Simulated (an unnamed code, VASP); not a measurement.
# Ga13O20 (amorphous Ga2O3): VASP beside the unnamed code

Aim: how closely do two programs agree when they are given the same cell, functional and k mesh? Of the first pair: The structure shown is the start of the unnamed-code relaxation below; VASP solves that cell, so the two are compared at the walk's first step.

Method: plane waves, with VASP 6.6.1 beside it; RPBE, in the unnamed code.

### Step 1. Set-up

The cell holds 99 atoms: 39 Ga and 60 O. Cell: a = 10.056 Å, b = 10.056 Å, c = 10.056 Å, α = 90.0°, β = 90.0°, γ = 90.0°. It derives from Ga2O3 (amorphous Ga2O3). As first built, before any earlier steps moved the atoms or strained the cell (in the runner's words): 100 atoms (40 Fe, 60 O) placed at random at 4.44 g/cm^3, melted at 5000 K for 10 ps at fixed volume with the Morse and Coulomb pair potential with partial charges (Pedone, Malavasi, Menziani, Cormack and Segre, J. Phys. Chem. B 110, 11780 (2006)). Quenched from 5000 K to 300 K at 200 K/ps and fixed volume, held 10 ps at zero pressure, then minimised at fixed cell. Then Fe was replaced by Ga and the cell scaled by 1.003 (the potential has no terms for the new elements, so the cell is a start for a DFT relaxation). Nearest the centre at fractional (0.540, 0.458, 0.063): O83 at 1.83 Å, O99 at 1.85 Å, O91 at 1.88 Å, O85 at 1.93 Å, O61 at 2.52 Å, O54 at 2.86 Å, Ga12 at 2.89 Å, Ga33 at 3.04 Å.

### Step 2. The unnamed code: relaxation, RPBE

The unnamed code runs on its default PAW (the set named soft_2) files.

The two programs are compared at the cell with which this relaxation starts, whose forces are those of its first step.

Contents of input.yaml:

```yaml
crystal:
  lattice:
    - [10.05578, 0.0, 0.0]
    - [0.0, 10.05578, 0.0]
    - [0.0, 0.0, 10.05578]
  atoms:
    - { symbol: Ga, position: [0.55825, 0.07281, 0.02819] }
    - { symbol: Ga, position: [0.79408, 0.87732, 0.62891] }
[... 1 atom line left out ...]
    - { symbol: Ga, position: [0.71931, 0.50728, 0.77936] }
[... 1 atom line left out ...]
    - { symbol: Ga, position: [0.45121, 0.31614, 0.80704] }
[... 1 atom line left out ...]
    - { symbol: Ga, position: [0.99279, 0.52097, 0.01035] }
[... 2 atom lines left out ...]
    - { symbol: Ga, position: [0.70389, 0.12178, 0.76276] }
    - { symbol: Ga, position: [0.76989, 0.31234, 0.97313] }
    - { symbol: Ga, position: [0.7764, 0.38754, 0.28251] }
[... 3 atom lines left out ...]
    - { symbol: Ga, position: [0.5754, 0.6802, 0.41117] }
[... 3 atom lines left out ...]
    - { symbol: Ga, position: [0.25318, 0.60725, 0.91451] }
[... 1 atom line left out ...]
    - { symbol: Ga, position: [0.75657, 0.6673, 0.17744] }
[... 4 atom lines left out ...]
    - { symbol: Ga, position: [0.45153, 0.63715, 0.69163] }
[... 1 atom line left out ...]
    - { symbol: Ga, position: [0.46056, 0.7826, 0.12339] }
[... 2 atom lines left out ...]
    - { symbol: Ga, position: [0.28, 0.51272, 0.20746] }
    - { symbol: Ga, position: [0.41085, 0.23392, 0.2743] }
    - { symbol: Ga, position: [0.18527, 0.3297, 0.85956] }
    - { symbol: Ga, position: [0.67187, 0.79917, 0.89063] }
[... 3 atom lines left out ...]
    - { symbol: O, position: [0.13196, 0.42727, 0.10639] }
[... 1 atom line left out ...]
    - { symbol: O, position: [0.17062, 0.17763, 0.98] }
[... 2 atom lines left out ...]
    - { symbol: O, position: [0.69737, 0.55979, 0.33402] }
    - { symbol: O, position: [0.93695, 0.2513, 0.02781] }
[... 2 atom lines left out ...]
    - { symbol: O, position: [0.18481, 0.42523, 0.3563] }
    - { symbol: O, position: [0.51604, 0.09973, 0.20476] }
    - { symbol: O, position: [0.55171, 0.19862, 0.66827] }
    - { symbol: O, position: [0.69, 0.2579, 0.39394] }
    - { symbol: O, position: [0.5988, 0.65034, 0.80265] }
    - { symbol: O, position: [0.32933, 0.64852, 0.08211] }
[... 4 atom lines left out ...]
    - { symbol: O, position: [0.33279, 0.72896, 0.80031] }
[... 1 atom line left out ...]
    - { symbol: O, position: [0.33833, 0.43464, 0.91629] }
    - { symbol: O, position: [0.40888, 0.58254, 0.36644] }
[... 3 atom lines left out ...]
    - { symbol: O, position: [0.24305, 0.16295, 0.24759] }
    - { symbol: O, position: [0.79805, 0.78897, 0.03655] }
    - { symbol: O, position: [0.29533, 0.24473, 0.73138] }
[... 1 atom line left out ...]
    - { symbol: O, position: [0.71441, 0.12489, 0.95121] }
[... 3 atom lines left out ...]
    - { symbol: O, position: [0.43483, 0.15651, 0.92633] }
[... 5 atom lines left out ...]
    - { symbol: O, position: [0.58875, 0.80988, 0.27349] }
[... 2 atom lines left out ...]
    - { symbol: O, position: [0.58936, 0.63149, 0.08977], spin: 0.6 }
[... 1 atom line left out ...]
    - { symbol: O, position: [0.67897, 0.34591, 0.1342], spin: 0.6 }
[... 2 atom lines left out ...]
    - { symbol: O, position: [0.41117, 0.29821, 0.45567] }
[... 2 atom lines left out ...]
    - { symbol: O, position: [0.59405, 0.3955, 0.89595], spin: 0.6 }
    - { symbol: O, position: [0.82464, 0.49856, 0.93769] }
[... 1 atom line left out ...]
    - { symbol: O, position: [0.8993, 0.52972, 0.17872] }
[... 1 atom line left out ...]
    - { symbol: O, position: [0.77679, 0.3013, 0.76706] }
    - { symbol: O, position: [0.42729, 0.4574, 0.65713] }
    - { symbol: O, position: [0.54924, 0.89047, 0.00021] }
    - { symbol: O, position: [0.41292, 0.38617, 0.17493], spin: 0.6 }
magnetization:
  spin_polarized: true
kpoints:
  mp_grid: { grid: [1, 1, 1] }
hamiltonian:
  xc: rpbe
scf:
  occupations: { method: fermi_dirac, width: 0.025 }
  lower_state_search: "off"
output:
  forces: true
  eigenvalues: true
relax:
  f_tol: 0.05
  max_steps: 90
```

Command:

```bash
$ dft run input.yaml --threads 4 --pin off --max-ram 8192MiB --backend cpu --events-out ev --progress --plain --runs-dir out
```

Numbers of over 12 decimals in the logs are rounded to 6 here.

Log:

```text
Engine: dft, aarch64-unknown-linux-gnu
Pseudopotentials: kind: paw
Pseudopotential: Ga, paw, valence charge 13, recommended cutoff 420 eV (normal), Ga.paw
Pseudopotential: O, paw, valence charge 6, recommended cutoff 420 eV (normal), O.paw
Functional definition: RPBE
  parameter kappa = 0.804
  parameter beta = 0.066725
  exchange = rpbe_x(kappa = kappa, mu = beta*pi^2/3)
  correlation = pbe_c(beta = beta)
Crystal: 99 atoms, lattice volume = 1016.828 Å³
Basis set: ecut = 420 eV, 19933 PW (Γ), exchange–correlation on 144×144×144 points (8 copies of the dense FFT grid, shifted against one another)
Bands: 534, of which v1, the nominal top of the filled ones, is band 434 counted from 1 (433 counted from 0)
Symmetry: 1 space group operations
Space group: P1 (ITA 1), of the structure as read, at distance tolerance 1.0e-4 Å
Magnetic group: BNS 1.1 (UNI 1), of the structure as read, at distance tolerance 1.0e-4 Å
k-points: 1
Non-local potential: Ga, projectors of the file, l = 0: 2, l = 1: 2, l = 2: 3, l = 3: 1
Non-local potential: O, projectors of the file, l = 0: 2, l = 1: 2, l = 2: 1
PAW form: soft (Blöchl's): semilocal exchange-correlation on the pseudo side does not see the compensation charge
PAW frozen core: Ga, regenerated for the run's functional, and the local potential with it (the file was generated under x = pbe(κ = 0.804, μ = 0.219515), c = pbe(β = 0.066725))
PAW frozen core: O, regenerated for the run's functional, and the local potential with it (the file was generated under x = pbe(κ = 0.804, μ = 0.219515), c = pbe(β = 0.066725))
PAW one-centre angular grid: Ga, 590 points (default); XC on 64 Gauss nodes
PAW one-centre angular grid: O, 110 points (default); XC on 64 Gauss nodes
Initial density: superposition of atomic densities (chi_scale 0.1, normalization cell, long waves kept (reshape's long-wave potential 0.56 eV rms))
Starting moments: Σ|m| = 2.4 μB on 4 of 99 sites
Initial wavefunctions: pseudopotential atomic-orbital guess
Functional: x = rpbe, c = pbe(β = 0.066725)
SCF iter   1: F=—  HF=-181933.921323 eV  |F-HF|=—  |Δ(HF+E_count)|=         —  Δρ=6.18e-2 (↑5.80e-2 ↓6.18e-2)  dr2=8.52e1  dr2_m=1.23e0  M=3.000 μB ∫|m|=3.251 μB  β_m=0.30  ethr=3.10e-3  ⟨swp⟩=6.0  Hψ=3484  notcnv=0  defer=147
preconditioner: auto → Resta (q_TF=auto, 2.657 Å⁻¹)  ε∞=4.4  [insulator: Δε(μ)=0.147 eV  Ē_g=18.699 eV  σ=0.025 eV  W_gap=0.90  n_scr=340 (ndim 8)  ℏωp=34.3 eV  f_vac=0.009  D(μ)=3.88/eV (n_scr^D=6)  ε∞_Penn≈4.4]
spin=Collinear: Resta preconditioning applied to the charge; magnetization (m = ρ↑ − ρ↓) channel mixes plain (no charge-response kernel on spin).
SCF iter   2: F=—  HF=-181919.298680 eV  |F-HF|=—  |Δ(HF+E_count)|=    1.46e1  Δρ=4.49e-2 (↑3.75e-2 ↓4.49e-2)  dr2=4.06e1  dr2_m=1.32e0  M=2.999 μB ∫|m|=3.244 μB  β_m=0.30  ethr=3.10e-3  ⟨swp⟩=2.0  Hψ=2007  notcnv=0  defer=184
SCF iter   3: F=—  HF=-181914.175074 eV  |F-HF|=—  |Δ(HF+E_count)|=    5.12e0  Δρ=3.60e-2 (↑2.60e-2 ↓3.60e-2)  dr2=2.75e1  dr2_m=1.19e0  M=2.854 μB ∫|m|=3.106 μB  β_m=0.30  ethr=3.10e-3  ⟨swp⟩=2.5  Hψ=1998  notcnv=0  defer=184
SCF iter   4: F=—  HF=-181909.735139 eV  |F-HF|=—  |Δ(HF+E_count)|=    4.44e0  Δρ=1.67e-2 (↑1.05e-2 ↓1.67e-2)  dr2=4.90e0  dr2_m=4.25e-1  M=2.769 μB ∫|m|=3.002 μB  β_m=0.30  ethr=3.10e-3  ⟨swp⟩=4.0  Hψ=1754  notcnv=0  defer=184
SCF iter   5: F=—  HF=-181909.529185 eV  |F-HF|=—  |Δ(HF+E_count)|=   2.06e-1  Δρ=1.49e-2 (↑6.45e-3 ↓1.49e-2)  dr2=3.51e0  dr2_m=4.18e-1  M=3.000 μB ∫|m|=3.230 μB  β_m=0.30  ethr=5.65e-4  ⟨swp⟩=2.0  Hψ=1998  notcnv=0  defer=184
SCF iter   6: F=—  HF=-181909.438799 eV  |F-HF|=—  |Δ(HF+E_count)|=   9.04e-2  Δρ=9.62e-3 (↑4.23e-3 ↓9.62e-3)  dr2=1.68e0  dr2_m=1.81e-1  M=3.000 μB ∫|m|=3.227 μB  β_m=0.30  ethr=4.05e-4  ⟨swp⟩=2.0  Hψ=1655  notcnv=0  defer=184
SCF iter   7: F=—  HF=-181909.464578 eV  |F-HF|=—  |Δ(HF+E_count)|=   2.58e-2  Δρ=1.02e-2 (↑3.40e-3 ↓1.02e-2)  dr2=1.43e0  dr2_m=2.30e-1  M=3.000 μB ∫|m|=3.263 μB  β_m=0.30  ethr=1.94e-4  ⟨swp⟩=2.0  Hψ=1080  notcnv=0  defer=184
SCF iter   8: F=—  HF=-181909.562890 eV  |F-HF|=—  |Δ(HF+E_count)|=   9.83e-2  Δρ=5.91e-3 (↑2.45e-3 ↓5.91e-3)  dr2=4.35e-1  dr2_m=9.20e-2  M=3.000 μB ∫|m|=3.262 μB  β_m=0.30  ethr=1.64e-4  ⟨swp⟩=2.0  Hψ=1653  notcnv=0  defer=184
SCF iter   9: F=—  HF=-181909.657244 eV  |F-HF|=—  |Δ(HF+E_count)|=   9.44e-2  Δρ=5.81e-3 (↑2.28e-3 ↓5.81e-3)  dr2=6.46e-1  dr2_m=6.39e-2  M=2.942 μB ∫|m|=3.208 μB  β_m=0.30  ethr=5.01e-5  ⟨swp⟩=2.5  Hψ=1860  notcnv=0  defer=184
Mixer restart at iter 9: flushing history
spin-set hold released at iteration 9 (site moments contracting): the magnetisation degrees of freedom join the quasi-Newton model from the next iteration; the mixer history was flushed
[...]
--- Relaxed structure (35 steps of the walk, 27 accepted, 0 SCFs on fresh bases) ---
  F+E_penalty+E_count = -181910.92722198 eV   max|allowed force component| = 4.972e-2 eV/Å
  atoms:
    - { symbol: Ga, position: [0.558265, 0.072612, 0.030294] }
    - { symbol: Ga, position: [0.799553, 0.871200, 0.647199] }
    - { symbol: Ga, position: [0.920443, 0.341124, 0.648881] }
    - { symbol: Ga, position: [0.708954, 0.517538, 0.766052] }
    - { symbol: Ga, position: [0.943371, 0.139375, 0.921070] }
    - { symbol: Ga, position: [0.437678, 0.317365, 0.827955] }
    - { symbol: Ga, position: [0.303789, 0.721001, 0.412311] }
    - { symbol: Ga, position: [0.972693, 0.480951, 0.00228623] }
    - { symbol: Ga, position: [0.192442, 0.808330, 0.139076] }
    - { symbol: Ga, position: [0.515316, 0.929933, 0.606234] }
    - { symbol: Ga, position: [0.691132, 0.123035, 0.756524] }
    - { symbol: Ga, position: [0.723143, 0.345636, 0.986453] }
    - { symbol: Ga, position: [0.770969, 0.384798, 0.289427] }
    - { symbol: Ga, position: [0.811995, 0.113627, 0.428949] }
    - { symbol: Ga, position: [0.029715, 0.069995, 0.643301] }
    - { symbol: Ga, position: [0.041170, 0.531278, 0.298857] }
    - { symbol: Ga, position: [0.585586, 0.661276, 0.433037] }
    - { symbol: Ga, position: [0.355453, 0.144791, 0.586051] }
    - { symbol: Ga, position: [0.276904, 0.066301, 0.882117] }
    - { symbol: Ga, position: [0.997143, 0.829155, 0.876734] }
    - { symbol: Ga, position: [0.237882, 0.607682, 0.924960] }
    - { symbol: Ga, position: [0.133578, 0.243927, 0.146393] }
    - { symbol: Ga, position: [0.770156, 0.678446, 0.182024] }
    - { symbol: Ga, position: [0.020088, 0.822608, 0.410672] }
[...]
- { symbol: Ga, position: [0.083596, 0.273019, 0.424002] }
    - { symbol: Ga, position: [0.308396, 0.511158, 0.203594] }
    - { symbol: Ga, position: [0.438767, 0.238336, 0.273970] }
    - { symbol: Ga, position: [0.163746, 0.335481, 0.832218] }
    - { symbol: Ga, position: [0.662764, 0.792704, 0.901579] }
    - { symbol: Ga, position: [0.603372, 0.977109, 0.335312] }
    - { symbol: Ga, position: [0.254260, 0.00419914, 0.353120] }
    - { symbol: Ga, position: [0.595850, 0.327640, 0.559866] }
    - { symbol: O, position: [0.136352, 0.435857, 0.120393] }
    - { symbol: O, position: [0.093082, 0.932876, 0.257879] }
    - { symbol: O, position: [0.146829, 0.187081, 0.971978] }
    - { symbol: O, position: [0.970663, 0.976238, 0.00611871] }
    - { symbol: O, position: [1.002457, 0.210364, 0.269199] }
    - { symbol: O, position: [0.710649, 0.564978, 0.326437] }
    - { symbol: O, position: [0.908291, 0.294515, 0.020102] }
    - { symbol: O, position: [0.359285, 0.976636, 0.701737] }
    - { symbol: O, position: [0.180554, 0.123760, 0.506841] }
    - { symbol: O, position: [0.198217, 0.414617, 0.358227] }
    - { symbol: O, position: [0.529640, 0.090428, 0.210097] }
    - { symbol: O, position: [0.528545, 0.186589, 0.673013] }
    - { symbol: O, position: [0.689797, 0.260249, 0.409896] }
    - { symbol: O, position: [0.594621, 0.663335, 0.784020] }
    - { symbol: O, position: [0.342951, 0.652753, 0.080190] }
    - { symbol: O, position: [0.916130, 0.420789, 0.402875] }
    - { symbol: O, position: [0.939623, 0.197430, 0.528640] }
    - { symbol: O, position: [0.012500, 0.237623, 0.772428] }
    - { symbol: O, position: [0.832264, 0.776644, 0.809528] }
    - { symbol: O, position: [0.320703, 0.722500, 0.804431] }
    - { symbol: O, position: [0.464890, 0.756628, 0.549508] }
    - { symbol: O, position: [0.309718, 0.431470, 0.908903] }
    - { symbol: O, position: [0.418283, 0.574686, 0.364165] }
    - { symbol: O, position: [0.273504, 0.926138, 0.00757913] }
[...]
- { symbol: O, position: [0.805397, 0.511085, 0.926684] }
    - { symbol: O, position: [0.741841, 0.742110, 0.525650] }
    - { symbol: O, position: [0.902740, 0.538458, 0.166836] }
    - { symbol: O, position: [0.646615, 0.508282, 0.564428] }
    - { symbol: O, position: [0.746598, 0.297459, 0.692815] }
    - { symbol: O, position: [0.423152, 0.443272, 0.663142] }
    - { symbol: O, position: [0.517303, 0.893341, -0.00085142] }
    - { symbol: O, position: [0.429148, 0.377506, 0.154947] }
```

It took 35 min on 4 threads of Arm Neoverse V1, shared host; peak memory 2.9 GiB.

[end of part 1 of 2]

[Lines on the potential files, build, host, timing and source positions are cut from VASP's logs without a mark.]

[Logs are printed without paths, hosts, clocks, repeated set-up lines and the standing remarks that a program may print on its own settings, such as how far it seeks lower states.]

[Hosts, paths, dates, database ids (printed as entryN), source tags and the programs' standing remarks are cut or masked in the printed files.]

[VASP runs that did not converge can be left out without a line of their own.]
